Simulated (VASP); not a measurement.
# RbAsO3 (Pm-3m) in VASP: further runs

Runs on RbAsO3. Level: PBEsol. Tasks: relaxation of cell and atoms.

Everything below comes from runs of VASP 6.6.1. Logs are shortened: lines on timing, memory, paths and dates and some standing lists are left out, and cuts for length are marked.

## 1. The cell of the first run

Symmetry: Pm-3m, No. 221, cubic system. The conventional cell has a = 3.939 Å, b = 3.939 Å, c = 3.939 Å, α = 90.00°, β = 90.00°, γ = 90.00°. Rb (site symmetry m-3m) has 12 O at 2.79 Å and 8 As at 3.41 Å within 3.7 Å. As (site symmetry m-3m) has 6 O at 1.97 Å within 2.6 Å. O (site symmetry 4/mmm) has 2 As at 1.97 Å within 2.6 Å.

## 2. Relaxation of cell and atoms, PBEsol

INCAR reads:

```
PREC = Accurate
ENCUT = 600
EDIFF = 1E-6
ISMEAR = -1
SIGMA = 0.05
LREAL = F
LASPH = T
NELM = 60
ALGO = Normal
ISIF = 3
LWAVE = F
LCHARG = F
GGA = PS
IBRION = 2
NSW = 80
EDIFFG = -0.01
```

KPOINTS reads:

```
regular mesh
0
Gamma
  6 6 6
```

POSCAR reads:

```
RbAsO3
1.0
    3.9394160000      0.0000000000      0.0000000000
    0.0000000000      3.9394160000      0.0000000000
    0.0000000000      0.0000000000      3.9394160000
Rb As O
1 1 3
Direct
    0.0000000000      0.0000000000      0.0000000000
    0.5000000000      0.5000000000      0.5000000000
    0.5000000000      0.5000000000      0.0000000000
    0.5000000000      0.0000000000      0.5000000000
    0.0000000000      0.5000000000      0.5000000000
```

Potentials or basis: VASP PAW PBE potentials, release 64 (Rb_sv, As, O).

Command:

```sh
cat potpaw_PBE.64/Rb_sv/POTCAR potpaw_PBE.64/As/POTCAR potpaw_PBE.64/O/POTCAR > POTCAR
mpirun -np 1 vasp_std > vasp.out
```

OUTCAR:

```text
PREC = Accurate
   ENCUT = 600
   EDIFF = 1E-6
   ISMEAR = -1
   LREAL = F
   LASPH = T
   NELM = 60
   ISIF = 3
   GGA = PS
   IBRION = 2
   NSW = 80
   EDIFFG = -0.01

 ion  position               nearest neighbor table
   1  0.000  0.000  0.000-   3 2.79   4 2.79   5 2.79   4 2.79   5 2.79   3 2.79   5 2.79   5 2.79
                             3 2.79   4 2.79   4 2.79   3 2.79   2 3.41   2 3.41   2 3.41   2 3.41
   2  0.500  0.500  0.500-   3 1.97   4 1.97   5 1.97   3 1.97   4 1.97   5 1.97   1 3.41   1 3.41
                             1 3.41   1 3.41   1 3.41   1 3.41   1 3.41   1 3.41
   3  0.500  0.500  0.000-   2 1.97   2 1.97   1 2.79   1 2.79   1 2.79   1 2.79
   4  0.500  0.000  0.500-   2 1.97   2 1.97   1 2.79   1 2.79   1 2.79   1 2.79
   5  0.000  0.500  0.500-   2 1.97   2 1.97   1 2.79   1 2.79   1 2.79   1 2.79

  LATTYP: Found a simple cubic cell.
 ALAT       =     3.9394160000

  Lattice vectors:

 A1 = (   3.9394160000,   0.0000000000,   0.0000000000)
 A2 = (   0.0000000000,   3.9394160000,   0.0000000000)
 A3 = (   0.0000000000,   0.0000000000,   3.9394160000)

Analysis of symmetry for initial positions (statically):
=====================================================================
 Subroutine PRICEL returns:
 Original cell was already a primitive cell.

 Routine SETGRP: Setting up the symmetry group for a
 simple cubic supercell.

 Subroutine GETGRP returns: Found 48 space group operations
 (whereof 48 operations were pure point group operations)
 out of a pool of 48 trial point group operations.

The static configuration has the point symmetry O_h .

Analysis of symmetry for dynamics (positions and initial velocities):
=====================================================================
 Subroutine PRICEL returns:
 Original cell was already a primitive cell.

 Routine SETGRP: Setting up the symmetry group for a
 simple cubic supercell.

 Subroutine GETGRP returns: Found 48 space group operations
 (whereof 48 operations were pure point group operations)
 out of a pool of 48 trial point group operations.

The dynamic configuration has the point symmetry O_h .

 Subroutine INISYM returns: Found 48 space group operations
 (whereof 48 operations are pure point group operations),
 and found     1 'primitive' translations

----------------------------------------------------------------------------------------

                                     Primitive cell
[... 81 lines left out ...]
   NGXF,Y,Z  is equivalent  to a cutoff of  27.01, 27.01, 27.01 a.u.
 SYSTEM =  unknown system
   PREC   = accura    normal or accurate (medium, high low for compatibility)
   ISTART =      0    job   : 0-new  1-cont  2-samecut
   ICHARG =      2    charge: 1-file 2-atom 10-const
   ISPIN  =      1    spin polarized calculation?
   LNONCOLLINEAR =      F non collinear calculations
   LSORBIT =      F    spin-orbit coupling
   LASPH  =      T    aspherical Exc in radial PAW
   ENCUT  =  600.0 eV  44.10 Ry    6.64 a.u.   7.87  7.87  7.87*2*pi/ulx,y,z
   NELM   =     60;   NELMIN=  2; NELMDL= -5     # of ELM steps
   EDIFF  = 0.1E-05   stopping-criterion for ELM
   LREAL  =      F    real-space projection
   EDIFFG = -.1E-01   stopping-criterion for IOM
   NSW    =     80    number of steps for IOM
   IBRION =      2    ionic relax: 0-MD 1-quasi-New 2-CG
   NFREE  =      1    steps in history (QN), initial steepest desc. (CG)
   ISIF   =      3    stress and relaxation
   ISYM   =      2    0-nonsym 1-usesym 2-fastsym
   POTIM  = 0.5000    time-step for ionic-motion
   TEBEG  =    0.0;   TEEND  =   0.0 temperature during run
   PSTRESS=    0.0 pullay stress
   NELECT =      32.0000    total number of electrons
   NUPDOWN=      -1.0000    fix difference up-down
   EMIN   =  10.00;   EMAX   =-10.00  energy-range for DOS
   EFERMI =   0.00;   METHOD = LEGACY
   ISMEAR =    -1;   SIGMA  =   0.05  broadening in eV -4-tet -1-fermi 0-gaus
   EFERMI_NEDOS =   21; number of points for ismear=-14 and -15
   IALGO  =     38    algorithm
   IMIX   =      4    mixing-type and parameters
     AMIX     =   0.40;   BMIX     =  1.00
     AMIX_MAG =   1.60;   BMIX_MAG =  1.00
  volume/ion in A,a.u.               =      12.23        82.51
  Fermi-wavevector in a.u.,A,eV,Ry     =   1.319349  2.493208 23.683408  1.740681
  Thomas-Fermi vector in A             =   2.449253
   LORBIT       =      0    0 simple, 1 ext, 2 COOP (PROOUT), +10 PAW based schemes
   GGA     = PS    functional components
   LHFCALC =     F    Hartree Fock is set to
   AEXX    =    0.0000 exact exchange contribution
   IVDW    =     0    specifies the selected vdW correction
   LEPSILON=     F    determine dielectric tensor
   LRPA    =     F    only Hartree local field effects (RPA)
 conjugate gradient relaxation of ions
 non-spin polarized calculation
  energy-cutoff  :      600.00
  volume of cell :       61.14
 maximum number of plane-waves:      2054
 NGX is ok and might be reduce to    32
   NGX = 15   NGY = 15   NGZ = 15

--------------------------------------- Ionic step        1  -------------------------------------------

 number of electron      31.9999979 magnetization

 Free energy of the ion-electron system (eV)
  ---------------------------------------------------
  ext. energy  EPLUGINS =         0.00000000
  ---------------------------------------------------
  free energy    TOTEN  =       -27.11402493 eV

  energy without entropy =      -27.09936240  energy(sigma->0) =      -27.10669367

------------------------ aborting loop because EDIFF is reached ----------------------------------------

  FORCE on cell =-STRESS in cart. coord.  units (eV):
  Direction    XX          YY          ZZ          XY          YZ          ZX
  --------------------------------------------------------------------------------------
  -------------------------------------------------------------------------------------
  Total       -2.3038700     -2.3038700     -2.3038700     -0.0000000     -0.0000000     -0.0000000
  in kB      -60.3772069    -60.3772069    -60.3772069     -0.0000000     -0.0000000     -0.0000000
  external PRESSURE =     -60.3772069 kB  Pullay stress =       0.0000000 kB
[... 65 lines left out ...]
--------------------------------------- Ionic step        3  -------------------------------------------

 number of electron      31.9999983 magnetization

 Free energy of the ion-electron system (eV)
  ---------------------------------------------------
  ext. energy  EPLUGINS =         0.00000000
  ---------------------------------------------------
  free energy    TOTEN  =       -27.17292663 eV

  energy without entropy =      -27.15888671  energy(sigma->0) =      -27.16590667

 E-fermi :   2.7982     XC(G=0): -11.4842

 val. band max:        2.7821017585   @ k =   0.5000   0.3333   0.3333
 cond. band min:       2.9199751411   @ k =   0.5000   0.5000   0.0000
 fundamental gap:      0.1378733826
 Fermi energy:         2.7981604392

 k-point     1 :       0.0000    0.0000    0.0000
  band No.  band energies     occupation
      1     -20.3059      2.00000
      2     -16.4431      2.00000
      3     -13.3950      2.00000
      4     -13.3950      2.00000
      5      -5.3887      2.00000
      6      -5.3887      2.00000
[... 481 lines left out ...]
  FREE ENERGIE OF THE ION-ELECTRON SYSTEM (eV)
  ---------------------------------------------------
  free  energy   TOTEN  =       -27.1729266336 eV

  energy  without entropy=      -27.1588867119  energy(sigma->0) =      -27.16590667

 reached required accuracy - stopping structural energy minimisation
```

OSZICAR:

```text
N       E                     dE             d eps       ncg     rms          rms(c)
DAV:   1     0.201745363599E+03    0.20175E+03   -0.19068E+04   800   0.174E+03
DAV:   2    -0.212701260485E+02   -0.22302E+03   -0.21752E+03  1124   0.318E+02
DAV:   3    -0.310652042052E+02   -0.97951E+01   -0.97086E+01   956   0.699E+01
DAV:   4    -0.313162654961E+02   -0.25106E+00   -0.25087E+00  1216   0.990E+00
[... 25 lines left out ...]
DAV:   3    -0.271739351222E+02    0.50929E-02   -0.93688E-03   920   0.723E-01    0.216E-01
DAV:   4    -0.271729227595E+02    0.10124E-02   -0.55483E-03  1052   0.424E-01    0.597E-02
DAV:   5    -0.271729196837E+02    0.30759E-05   -0.29828E-04  1040   0.107E-01    0.333E-02
DAV:   6    -0.271729273133E+02   -0.76297E-05   -0.45933E-05   924   0.559E-02    0.167E-02
DAV:   7    -0.271729266336E+02    0.67976E-06   -0.50307E-06   852   0.172E-02
   3 F= -.27172927E+02 E0= -.27165907E+02  d E =-.589017E-01
```

CONTCAR:

```text
RbAsO3
   1.00000000000000
     3.8746638581943689   -0.0000000000000000   -0.0000000000000000
    -0.0000000000000000    3.8746638581943689   -0.0000000000000000
     0.0000000000000000   -0.0000000000000000    3.8746638581943689
  Rb              As              O
     1     1     3
Direct
     0.0000000000000000    0.0000000000000000    0.0000000000000000
     0.5000000000000000    0.5000000000000000    0.5000000000000000
     0.5000000000000000    0.5000000000000000    0.0000000000000000
     0.5000000000000000    0.0000000000000000    0.5000000000000000
     0.0000000000000000    0.5000000000000000    0.5000000000000000

  0.00000000E+00  0.00000000E+00  0.00000000E+00
  0.00000000E+00  0.00000000E+00  0.00000000E+00
  0.00000000E+00  0.00000000E+00  0.00000000E+00
  0.00000000E+00  0.00000000E+00  0.00000000E+00
  0.00000000E+00  0.00000000E+00  0.00000000E+00
```

Wall time 22 s (1 thread of Intel Xeon 6975P-C (Granite Rapids), shared host); peak memory 0.19 GiB.

Results:

| Item | Value |
| --- | --- |
| Free energy | -27.1729 eV |
| Relaxed volume | 11.63 Å³/atom |
| Relaxed cell | a = 3.875 Å, b = 3.875 Å, c = 3.875 Å, α = 90.00°, β = 90.00°, γ = 90.00° |
| Space group after relaxing (to 0.1 Å) | Pm-3m (No. 221) |
| Energy gained by relaxing | 11.8 meV/atom |
| Ionic steps | 3 |
| Pressure after relaxing | 0.0 GPa |
| Band gap on the k mesh | zero (bands 16 and 17 overlap by 0.54 eV) |

Step by step:
| step | energy change (eV) | largest force (eV/Å) | pressure (GPa) | volume (Å³) |
| --- | --- | --- | --- | --- |
| 1 | 0.0000 | 0.0000 | -6.04 | 61.14 |
| 2 | -0.0508 | 0.0000 | 2.58 | 57.15 |
| 3 | -0.0589 | 0.0000 | 0.00 | 58.17 |

Final structure:
```xyz
5
Lattice="3.8747 0.0000 0.0000 0.0000 3.8747 0.0000 0.0000 0.0000 3.8747" Properties=species:S:1:pos:R:3 pbc="T T T"
Rb    0.0000    0.0000    0.0000
As    1.9373    1.9373    1.9373
O     1.9373    1.9373    0.0000
O     1.9373    0.0000    1.9373
O     0.0000    1.9373    1.9373
```

Caveat: the PAW data sets were made with another functional, which shifts forces and pressure a little.

## 3. Relaxation of cell and atoms, PBEsol, target pressure 10 GPa, at which the enthalpy is minimised

INCAR reads:

```
SYSTEM = RbAsO3
ALGO = Normal
EDIFF = 1E-6
EDIFFG = -0.01
ENCUT = 600
GGA = PS
IBRION = 2
ISIF = 3
ISMEAR = -1
LASPH = .True.
LCHARG = .False.
LREAL = .False.
LWAVE = .False.
NELM = 60
NSW = 80
PREC = Accurate
PSTRESS = 100.0
SIGMA = 0.05
```

KPOINTS reads:

```
k-points
0
Gamma
  6 6 6
  0 0 0
```

POSCAR is that of step 2.

Potentials or basis: VASP PAW PBE potentials, release 64 (Rb_sv, As, O).

Command:

```sh
cat potpaw_PBE.64/Rb_sv/POTCAR potpaw_PBE.64/As/POTCAR potpaw_PBE.64/O/POTCAR > POTCAR
mpirun -np 1 vasp_std > vasp.out
```

OUTCAR:

```text
SYSTEM = RbAsO3
   EDIFF = 1E-6
   EDIFFG = -0.01
   ENCUT = 600
   GGA = PS
   IBRION = 2
   ISIF = 3
   ISMEAR = -1
   LASPH = .True.
   LREAL = .False.
   NELM = 60
   NSW = 80
   PREC = Accurate
   PSTRESS = 100.0

 ion  position               nearest neighbor table
   1  0.000  0.000  0.000-   3 2.79   4 2.79   5 2.79   4 2.79   5 2.79   3 2.79   5 2.79   5 2.79
                             3 2.79   4 2.79   4 2.79   3 2.79   2 3.41   2 3.41   2 3.41   2 3.41
   2  0.500  0.500  0.500-   3 1.97   4 1.97   5 1.97   3 1.97   4 1.97   5 1.97   1 3.41   1 3.41
                             1 3.41   1 3.41   1 3.41   1 3.41   1 3.41   1 3.41
   3  0.500  0.500  0.000-   2 1.97   2 1.97   1 2.79   1 2.79   1 2.79   1 2.79
   4  0.500  0.000  0.500-   2 1.97   2 1.97   1 2.79   1 2.79   1 2.79   1 2.79
   5  0.000  0.500  0.500-   2 1.97   2 1.97   1 2.79   1 2.79   1 2.79   1 2.79

[... 192 lines left out ...]
  -------------------------------------------------------------------------------------
  Total       -2.3038700     -2.3038700     -2.3038700     -0.0000000     -0.0000000     -0.0000000
  in kB      -60.3772069    -60.3772069    -60.3772069     -0.0000000     -0.0000000     -0.0000000
  external PRESSURE =    -160.3772069 kB  Pullay stress =     100.0000000 kB
[... 69 lines left out ...]
--------------------------------------- Ionic step        3  -------------------------------------------

 number of electron      32.0000023 magnetization

 Free energy of the ion-electron system (eV)
  ---------------------------------------------------
  ext. energy  EPLUGINS =         0.00000000
  ---------------------------------------------------
  free energy    TOTEN  =       -27.06203149 eV

  energy without entropy =      -27.04867450  energy(sigma->0) =      -27.05535300

 E-fermi :   3.4341     XC(G=0): -11.8289

 val. band max:        3.3799593661   @ k =   0.5000   0.3333   0.3333
 cond. band min:       3.4544994650   @ k =   0.1667   0.1667   0.1667
 fundamental gap:      0.0745400989
 Fermi energy:         3.4341134230

 k-point     1 :       0.0000    0.0000    0.0000
  band No.  band energies     occupation
      1     -19.7969      2.00000
      2     -16.1818      2.00000
      3     -12.9169      2.00000
      4     -12.9169      2.00000
      5      -5.1200      2.00000
      6      -5.1200      2.00000
[... 485 lines left out ...]
  energy  without entropy=      -27.0486745048  energy(sigma->0) =      -27.05535300

  enthalpy is  TOTEN    =       -23.6603526783 eV   P V=        3.4016788100

 reached required accuracy - stopping structural energy minimisation
```

CONTCAR:

```text
RbAsO3
   1.00000000000000
     3.7914147532868752   -0.0000000000000000   -0.0000000000000000
    -0.0000000000000000    3.7914147532868752   -0.0000000000000000
     0.0000000000000000   -0.0000000000000000    3.7914147532868752
  Rb              As              O
     1     1     3
Direct
     0.0000000000000000    0.0000000000000000    0.0000000000000000
     0.5000000000000000    0.5000000000000000    0.5000000000000000
     0.5000000000000000    0.5000000000000000    0.0000000000000000
     0.5000000000000000    0.0000000000000000    0.5000000000000000
     0.0000000000000000    0.5000000000000000    0.5000000000000000

  0.00000000E+00  0.00000000E+00  0.00000000E+00
  0.00000000E+00  0.00000000E+00  0.00000000E+00
  0.00000000E+00  0.00000000E+00  0.00000000E+00
  0.00000000E+00  0.00000000E+00  0.00000000E+00
  0.00000000E+00  0.00000000E+00  0.00000000E+00
```

It took 25 s on 1 thread of Intel Xeon 6975P-C (Granite Rapids), shared host; peak memory 0.2 GiB.

Results:

* Free energy: -27.0620 eV
* Relaxed volume: 10.90 Å³/atom
* Relaxed cell: a = 3.791 Å, b = 3.791 Å, c = 3.791 Å, α = 90.00°, β = 90.00°, γ = 90.00°
* Space group after relaxing (to 0.1 Å): Pm-3m (No. 221)
* Energy change on relaxing (the run minimises the enthalpy): +10.4 meV/atom
* Ionic steps: 3
* Pressure after relaxing: 9.9 GPa
* Band gap on the k mesh: zero (bands 16 and 17 overlap by 0.46 eV)

The path:
```tsv
step	energy change (eV)	largest force (eV/Å)	pressure (GPa)	volume (Å³)
1	0.0000	0.0000	-6.04	61.14
2	0.4089	0.0000	22.83	50.93
3	0.0520	0.0000	9.93	54.50
```

Final structure:
```
Rb As O
1.0
     3.79141    0.00000    0.00000
     0.00000    3.79141    0.00000
     0.00000    0.00000    3.79141
Rb As O
1 1 3
Direct
  0.00000 0.00000 0.00000
  0.50000 0.50000 0.50000
  0.50000 0.50000 0.00000
  0.50000 0.00000 0.50000
  0.00000 0.50000 0.50000
```

Caveat: the cell is relaxed towards a set pressure, so the run minimises the enthalpy, not the energy; the PAW data sets were made with another functional, which shifts forces and pressure a little.
